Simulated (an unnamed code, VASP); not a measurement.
**InTe: VASP beside the unnamed code**

Aim: how closely do two programs agree when they are given the same cell, functional and k mesh? The cell is taken from a series of runs on this material, whose earlier steps may have relaxed, scaled, displaced or heated it; both programs get it as it stands.

Calculated with the unnamed code; plane waves, with VASP 6.6.1 beside it; LDA.

**1. Set-up**

It takes space group I4/mcm (No. 140, tetragonal). The conventional cell has a = 8.197 Å, b = 8.197 Å, c = 7.003 Å, α = 90.00°, β = 90.00°, γ = 90.00°. In has 8 Te at 3.46 Å and 2 In at 3.50 Å nearest. Nearest to In lie 4 Te at 2.81 Å. Nearest to Te lie 6 In at 2.81 to 3.46 Å. Farther neighbours and most contacts between anions are not listed.

**2. The unnamed code: relaxation of cell and atoms, LDA**

The unnamed code runs on its default PAW (the set named soft_2) files.

The relaxed volume is the usual yardstick between codes: in a stiff, nearly cubic crystal its relative difference is about their pressure difference at one cell divided by the bulk modulus.

The input, input.yaml:

```yaml
crystal:
  lattice:
    - [-4.0984929337, 4.0984929337, 3.5014946912]
    - [4.0984929337, -4.0984929337, 3.5014946912]
    - [4.0984929337, 4.0984929337, -3.5014946912]
  atoms:
    - { symbol: In, position: [0.75, 0.75, 0.0] }
    - { symbol: In, position: [0.25, 0.25, 0.0] }
    - { symbol: In, position: [0.25, 0.75, 0.5] }
    - { symbol: In, position: [0.75, 0.25, 0.5] }
    - { symbol: Te, position: [0.6895139591, 0.1895139591, 0.8790279182] }
    - { symbol: Te, position: [0.1895139591, 0.3104860409, 0.5] }
    - { symbol: Te, position: [0.8104860409, 0.6895139591, 0.5] }
    - { symbol: Te, position: [0.3104860409, 0.8104860409, 0.1209720818] }
kpoints:
  mp_grid: { grid: [8, 8, 8] }
hamiltonian:
  xc: lda
scf:
  occupations: { method: gaussian, width: 0.1 }
output:
  forces: true
  stress: true
  eigenvalues: true
relax:
  adjacent_minimum: "off"
  f_tol: 0.005
  max_steps: 80
  cell: { stress_tol: 0.05 }
```

Run with:

```console
$ dft run input.yaml --threads 16 --pin off --max-ram 61440MiB --backend cuda --events-out ev --progress --plain --runs-dir out --max-vram 78GiB
```

Numbers of over 12 decimals in the logs are rounded to 6 here.

Output:

```text
Engine: dft, aarch64-unknown-linux-gnu
Pseudopotentials: kind: paw
Pseudopotential: In, paw, valence charge 13, recommended cutoff 420 eV (normal), In.paw
Pseudopotential: Te, paw, valence charge 16, recommended cutoff 420 eV (normal), Te.paw
Functional definition: SPW92
  exchange = slater_x
  correlation = pw_c
device memory: the entry about to start is reckoned to put 10.1 GiB on a device that reports 163.3 GiB free (of which the cap on the GPU budget leaves the run 78.0 GiB)
GPU FFT provider: cuFFT
GPU libraries: cuBLAS 13.8.1, cuFFT 12.4.0, cuSOLVER 12.3.2
GPU matrix products: emulated (plane waves: as basis.precision tells), large ones in fixed point in workspaces of 1.00 GiB
Crystal: 8 atoms, lattice volume = 235.267 Å³
Basis set: ecut = 420 eV, 4631 PW (Γ)
[...]
k-points: 59 of 512
[...]
SCF converged after 5 iterations
[...]
- { symbol: In, position: [0.25, 0.25, 0.0] }
    - { symbol: In, position: [0.250000, 0.75, 0.5] }
    - { symbol: In, position: [0.75, 0.250000, 0.5] }
    - { symbol: Te, position: [0.689514, 0.189514, 0.8790279182] }
    - { symbol: Te, position: [0.1895139591, 0.3104860409, 0.5] }
    - { symbol: Te, position: [0.810486, 0.689514, 0.5] }
    - { symbol: Te, position: [0.310486, 0.8104860409, 0.120972] }
```

Run time: 2.5 s. Hardware: 1 × NVIDIA GB200 (shared by up to 2 runs) with 16 threads of Arm Neoverse V2, shared host; peak memory 1.1 GiB.

**3. VASP: relaxation of cell and atoms, LDA**

The same cell, functional (in two slightly different forms), mesh and smearing now go to VASP, with its own data sets.

Lines of VASP's logs that name or quote its potential files are left out.

The input, INCAR:

```
SYSTEM = InTe
PREC = Accurate
ENCUT = 500
EDIFF = 1E-07
NELM = 120
ISMEAR = 0
SIGMA = 0.1
LREAL = .FALSE.
ALGO = Normal
GGA = CA
NBANDS = 47
LORBIT = 11
LWAVE = .FALSE.
LCHARG = .FALSE.
ISIF = 3
IBRION = 2
NSW = 80
EDIFFG = -0.005
LASPH = .TRUE.
GGA_COMPAT = .FALSE.
NELMIN = 4
KPAR = 2
```

The input, POSCAR:

```
InTe
1.0
   -4.0984929337      4.0984929337      3.5014946912
    4.0984929337     -4.0984929337      3.5014946912
    4.0984929337      4.0984929337     -3.5014946912
In Te
4 4
Direct
    0.7500000000      0.7500000000      0.0000000000
    0.2500000000      0.2500000000      0.0000000000
    0.2500000000      0.7500000000      0.5000000000
    0.7500000000      0.2500000000      0.5000000000
    0.6895139591      0.1895139591      0.8790279182
    0.1895139591      0.3104860409      0.5000000000
    0.8104860409      0.6895139591      0.5000000000
    0.3104860409      0.8104860409      0.1209720818
```

The input, KPOINTS:

```
Automatic mesh
0
Gamma
8 8 8
0 0 0
```

The projector-augmented-wave data sets are In_d and Te (LDA family, release 64).

Run with:

```console
$ mpirun -np 2 vasp_std
```

Output:

```text
[banner, memory and clock lines left out]
running    2 mpi-ranks, on    1 nodes
 distrk:  each k-point on    1 cores,    2 groups
 distr:  one band on    1 cores,    1 groups

 POSCAR found type information on POSCAR InTe
 POSCAR found :  2 types and       8 ions
 LDA part: xc-table for (Slater(with rela. corr.)+CA(PZ))
 , standard interpolation
 POSCAR, INCAR and KPOINTS ok, starting setup
 FFT: planning ... GRIDC
 FFT: planning ... GRID_SOFT
 FFT: planning ... GRID
 WAVECAR not read
 entering main loop
       N       E                     dE             d eps       ncg     rms          rms(c)
DAV:   1     0.720945243953E+03    0.72095E+03   -0.32356E+04  5546   0.172E+03
DAV:   2     0.698518356239E+02   -0.65109E+03   -0.63512E+03  5553   0.453E+02
DAV:   3    -0.246090519006E+02   -0.94461E+02   -0.91318E+02  6760   0.185E+02
DAV:   4    -0.301939852740E+02   -0.55849E+01   -0.55505E+01  6804   0.437E+01
DAV:   5    -0.304632633164E+02   -0.26928E+00   -0.26921E+00  8049   0.907E+00    0.116E+01
DAV:   6    -0.301107992716E+02    0.35246E+00   -0.62614E-01  7759   0.836E+00    0.727E+00
DAV:   7    -0.300606898555E+02    0.50109E-01   -0.41515E-01  7985   0.384E+00    0.920E-01
DAV:   8    -0.300521485373E+02    0.85413E-02   -0.69050E-02  7552   0.226E+00    0.885E-01
DAV:   9    -0.300519021988E+02    0.24634E-03   -0.63045E-03  7368   0.339E-01    0.391E-01
DAV:  10    -0.300518178687E+02    0.84330E-04   -0.42092E-04  8006   0.124E-01    0.217E-01
DAV:  11    -0.300518033043E+02    0.14564E-04   -0.10669E-04  7759   0.101E-01    0.450E-02
DAV:  12    -0.300517982442E+02    0.50600E-05   -0.29138E-05  7754   0.622E-02    0.192E-02
DAV:  13    -0.300517978646E+02    0.37967E-06   -0.27383E-06  7775   0.104E-02    0.653E-03
DAV:  14    -0.300517978975E+02   -0.32942E-07   -0.11897E-06  6842   0.582E-03    0.357E-03
DAV:  15    -0.300517978477E+02    0.49808E-07   -0.26549E-07  4745   0.381E-03
   1 F= -.30051798E+02 E0= -.30049218E+02  d E =-.300518E+02
[...]
2 F= -.30051906E+02 E0= -.30049306E+02  d E =-.107802E-03
[...]
3 F= -.30051909E+02 E0= -.30049312E+02  d E =-.110795E-03
[...]
4 F= -.30051947E+02 E0= -.30049335E+02  d E =-.385674E-04
 ZBRENT: can't locate minimum, use default step
 trial-energy change:   -0.000039  1 .order   -0.000038   -0.000041   -0.000035
 step:   3.8867(harm=  6.1097)  dis= 0.00183  next Energy=   -30.052038 (dE=-0.129E-03)
 bond charge predicted
       N       E                     dE             d eps       ncg     rms          rms(c)
DAV:   1    -0.300528414282E+02   -0.89420E-03   -0.32977E-02  6796   0.165E+00    0.170E-01
DAV:   2    -0.300521736184E+02    0.66781E-03   -0.22742E-03  7775   0.512E-01    0.700E-02
DAV:   3    -0.300520255415E+02    0.14808E-03   -0.41578E-04  7473   0.211E-01    0.236E-02
DAV:   4    -0.300520190828E+02    0.64588E-05   -0.28087E-05  6626   0.325E-02    0.161E-02
DAV:   5    -0.300520169854E+02    0.20973E-05   -0.31408E-06  7251   0.995E-03    0.856E-03
DAV:   6    -0.300520168524E+02    0.13308E-06   -0.78823E-07  7037   0.583E-03    0.266E-03
DAV:   7    -0.300520168545E+02   -0.21055E-08   -0.61261E-08  3627   0.195E-03
   5 F= -.30052017E+02 E0= -.30049359E+02  d E =-.108211E-03
 curvature:  -2.95 expect dE=-0.114E-04 dE for cont linesearch -0.753E-05
 trial: gam=-0.19953 g(F)=  0.660E-06 g(S)=  0.322E-05 ort = 0.113E-04 (trialstep = 0.155E+01)
 search vector abs. value=  0.136E-05
 reached required accuracy - stopping structural energy minimisation
```

From OUTCAR (step 3):

```text
ion  position               nearest neighbor table
   1  0.750  0.750  0.000-   5 3.46   8 3.46   7 3.46   6 3.46   7 3.46   6 3.46   5 3.46   8 3.46
                             2 3.50   2 3.50
   2  0.250  0.250  0.000-   5 3.46   8 3.46   6 3.46   7 3.46   6 3.46   7 3.46   8 3.46   5 3.46
                             1 3.50   1 3.50
   3  0.250  0.750  0.500-   6 2.81   7 2.81   5 2.81   8 2.81   4 3.50   4 3.50
   4  0.750  0.250  0.500-   6 2.81   7 2.81   8 2.81   5 2.81   3 3.50   3 3.50
   5  0.690  0.190  0.879-   3 2.81   4 2.81   1 3.46   2 3.46   2 3.46   1 3.46
   6  0.190  0.310  0.500-   3 2.81   4 2.81   1 3.46   2 3.46   2 3.46   1 3.46
   7  0.810  0.690  0.500-   3 2.81   4 2.81   2 3.46   1 3.46   1 3.46   2 3.46
   8  0.310  0.810  0.121-   4 2.81   3 2.81   1 3.46   2 3.46   2 3.46   1 3.46

  LATTYP: Found a body centered tetragonal cell.
 ALAT       =     8.1969858674
 C/A-ratio  =     0.8543371302

 Subroutine GETGRP returns: Found 16 space group operations
 (whereof  8 operations were pure point group operations)

The static configuration has the point symmetry C_4h.
 The point group associated with its full space group is D_4h.

 Found     59 irreducible k-points:

   k-points           NKPTS =     59   k-points in BZ     NKDIM =     59   number of bands    NBANDS=     47

   dimension x,y,z NGX =    50 NGY =   50 NGZ =   50
   dimension x,y,z NGXF=   100 NGYF=  100 NGZF=  100

   ENCUT  =  500.0 eV  36.75 Ry    6.06 a.u.  12.35 12.35 12.35*2*pi/ulx,y,z

   NELECT =      76.0000    total number of electrons

 k-points in reciprocal lattice and weights: Automatic mesh
   0.00000000  0.00000000  0.00000000       0.002
   0.12500000  0.00000000  0.00000000       0.016
   0.25000000  0.00000000  0.00000000       0.016
   0.37500000  0.00000000  0.00000000       0.016
   0.50000000  0.00000000  0.00000000       0.008
   0.12500000  0.12500000  0.00000000       0.016
   0.25000000  0.12500000  0.00000000       0.031
   0.37500000  0.12500000  0.00000000       0.031
   0.50000000  0.12500000  0.00000000       0.031
[...]
-0.37500000 -0.37500000  0.37500000       0.004
   0.50000000  0.50000000  0.50000000       0.002

 average (electrostatic) potential at core
       1 -93.8246       2 -93.8246       3 -94.4360       4 -94.4360       5 -88.5683
       6 -88.5683       7 -88.5683       8 -88.5683

 E-fermi :   6.8446

 k-point     1 :       0.0000    0.0000    0.0000
  band No.  band energies     occupation
    ...
     34       3.0352      2.00000
     35       4.9552      2.00000
     36       4.9552      2.00000
     37       5.7135      2.00000
     38       5.7976      2.00000
     39       7.9744      0.00000
     40       8.9285      0.00000
     41       9.7865      0.00000
     42      10.1513      0.00000
     43      10.1513      0.00000
    ...

 k-point     2 :       0.1250    0.0000    0.0000
  band No.  band energies     occupation
    ...
     34       3.8745      2.00000
     35       4.9767      2.00000
     36       4.9821      2.00000
     37       5.5487      2.00000
     38       5.7740      2.00000
     39       8.0936      0.00000
     40       8.5367      0.00000
     41       9.5208      0.00000
     42       9.8562      0.00000
     43      10.0622      0.00000
    ...

 k-point     3 :       0.2500    0.0000    0.0000
  band No.  band energies     occupation
    ...
     34       4.6780      2.00000
     35       4.8587      2.00000
     36       5.0423      2.00000
     37       5.3736      2.00000
     38       5.7272      2.00000
     39       7.6769      0.00000
     40       8.3524      0.00000
     41       8.8323      0.00000
     42       9.3859      0.00000
     43       9.4698      0.00000
    ...

  Total       -0.0162431     -0.0162431     -0.0024908      0.0000000      0.0000000      0.0000000
  in kB       -0.1106264     -0.1106264     -0.0169640      0.0000000      0.0000000      0.0000000
  external PRESSURE =      -0.0794056 kB  Pullay stress =       0.0000000 kB

  energy-cutoff  :      500.00
  volume of cell :      235.25
      direct lattice vectors                 reciprocal lattice vectors
    -4.096716495  4.096716495  3.504203416     0.000000000  0.122048963  0.142685781
     4.096716495 -4.096716495  3.504203416     0.122048963  0.000000000  0.142685781
     4.096716495  4.096716495 -3.504203416     0.122048963  0.122048963  0.000000000

 POSITION                                       TOTAL-FORCE (eV/Angst)
 -----------------------------------------------------------------------------------
      0.00000      0.00000      5.25631        -0.000000      0.000000      0.000000
      0.00000      0.00000      1.75210         0.000000      0.000000      0.000000
      4.09672      0.00000      1.75210         0.000000      0.000000      0.000000
      0.00000      4.09672      1.75210        -0.000000      0.000000      0.000000
      1.55531      5.65203     -0.00000         0.001308      0.001308      0.000000
      2.54141      1.55531     -0.00000        -0.001308      0.001308      0.000000
      1.55531      2.54141      3.50420         0.001308     -0.001308      0.000000
      2.54141     -1.55531      3.50420        -0.001308     -0.001308     -0.000000
 -----------------------------------------------------------------------------------
    total drift:                               -0.000000      0.000000      0.000000

  FREE ENERGIE OF THE ION-ELECTRON SYSTEM (eV)
  ---------------------------------------------------
  free  energy   TOTEN  =       -30.0520168545 eV

  energy  without entropy=      -30.0467020724  energy(sigma->0) =      -30.04935946

 reached required accuracy - stopping structural energy minimisation

 total charge
# of ion       s       p       d       tot
------------------------------------------
    1        1.147   0.279   9.849  11.274
    2        1.147   0.279   9.849  11.274
    3        0.888   0.656   9.889  11.433
    4        0.888   0.656   9.889  11.433
    5        1.395   1.973   0.030   3.398
    6        1.395   1.973   0.030   3.398
    7        1.395   1.973   0.030   3.398
    8        1.395   1.973   0.030   3.398
--------------------------------------------------
tot          9.649   9.762  39.597  59.008

[... 3 further parts left out ...]
```

**4. Side by side**

Known differences besides the potentials themselves: the two LDA forms differ slightly; the data sets hold 116 valence electrons in the unnamed code (on its default PAW (the set named soft_2) files) and 76 in VASP; the cutoff is 420 eV in the unnamed code and 500 eV in VASP; VASP's log shows a relativistic correction to its local exchange, the unnamed code's none. Total energies have different zeros and are not compared.

Compared:

```csv
quantity,unnamed code,VASP,difference
volume (Å³),235.27,235.25,+0.01 %
"edge a after relaxation, in the typed setting (Å)",6.772,6.771,+0.01 %
```

**5. Outcome**

| Item | Value |
| --- | --- |
| difference in edge a after relaxation, in the typed setting (relaxation of cell and atoms, LDA) | 0.012 % |

In words: The difference in edge a after relaxation, in the typed setting is 0.012 % (relaxation of cell and atoms, LDA), within the 1.2 % picked in this series as the mark of a large difference, as far as the stopping tolerances let one tell. The data sets hold unlike numbers of valence electrons (116 in the unnamed code and 76 in VASP), so part of the differences may come from the potentials. Such differences can come from data sets, numerical settings and the points named under the comparisons, not from the functional's error against experiment.

[Lines on the potential files, build, host, timing and source positions are cut from VASP's logs without a mark.]

[Logs are printed without paths, hosts, clocks, repeated set-up lines and the standing remarks that a program may print on its own settings, such as how far it seeks lower states.]

[Hosts, paths, dates, database ids (printed as entryN), source tags and the programs' standing remarks are cut or masked in the printed files.]

[VASP runs that did not converge can be left out without a line of their own.]
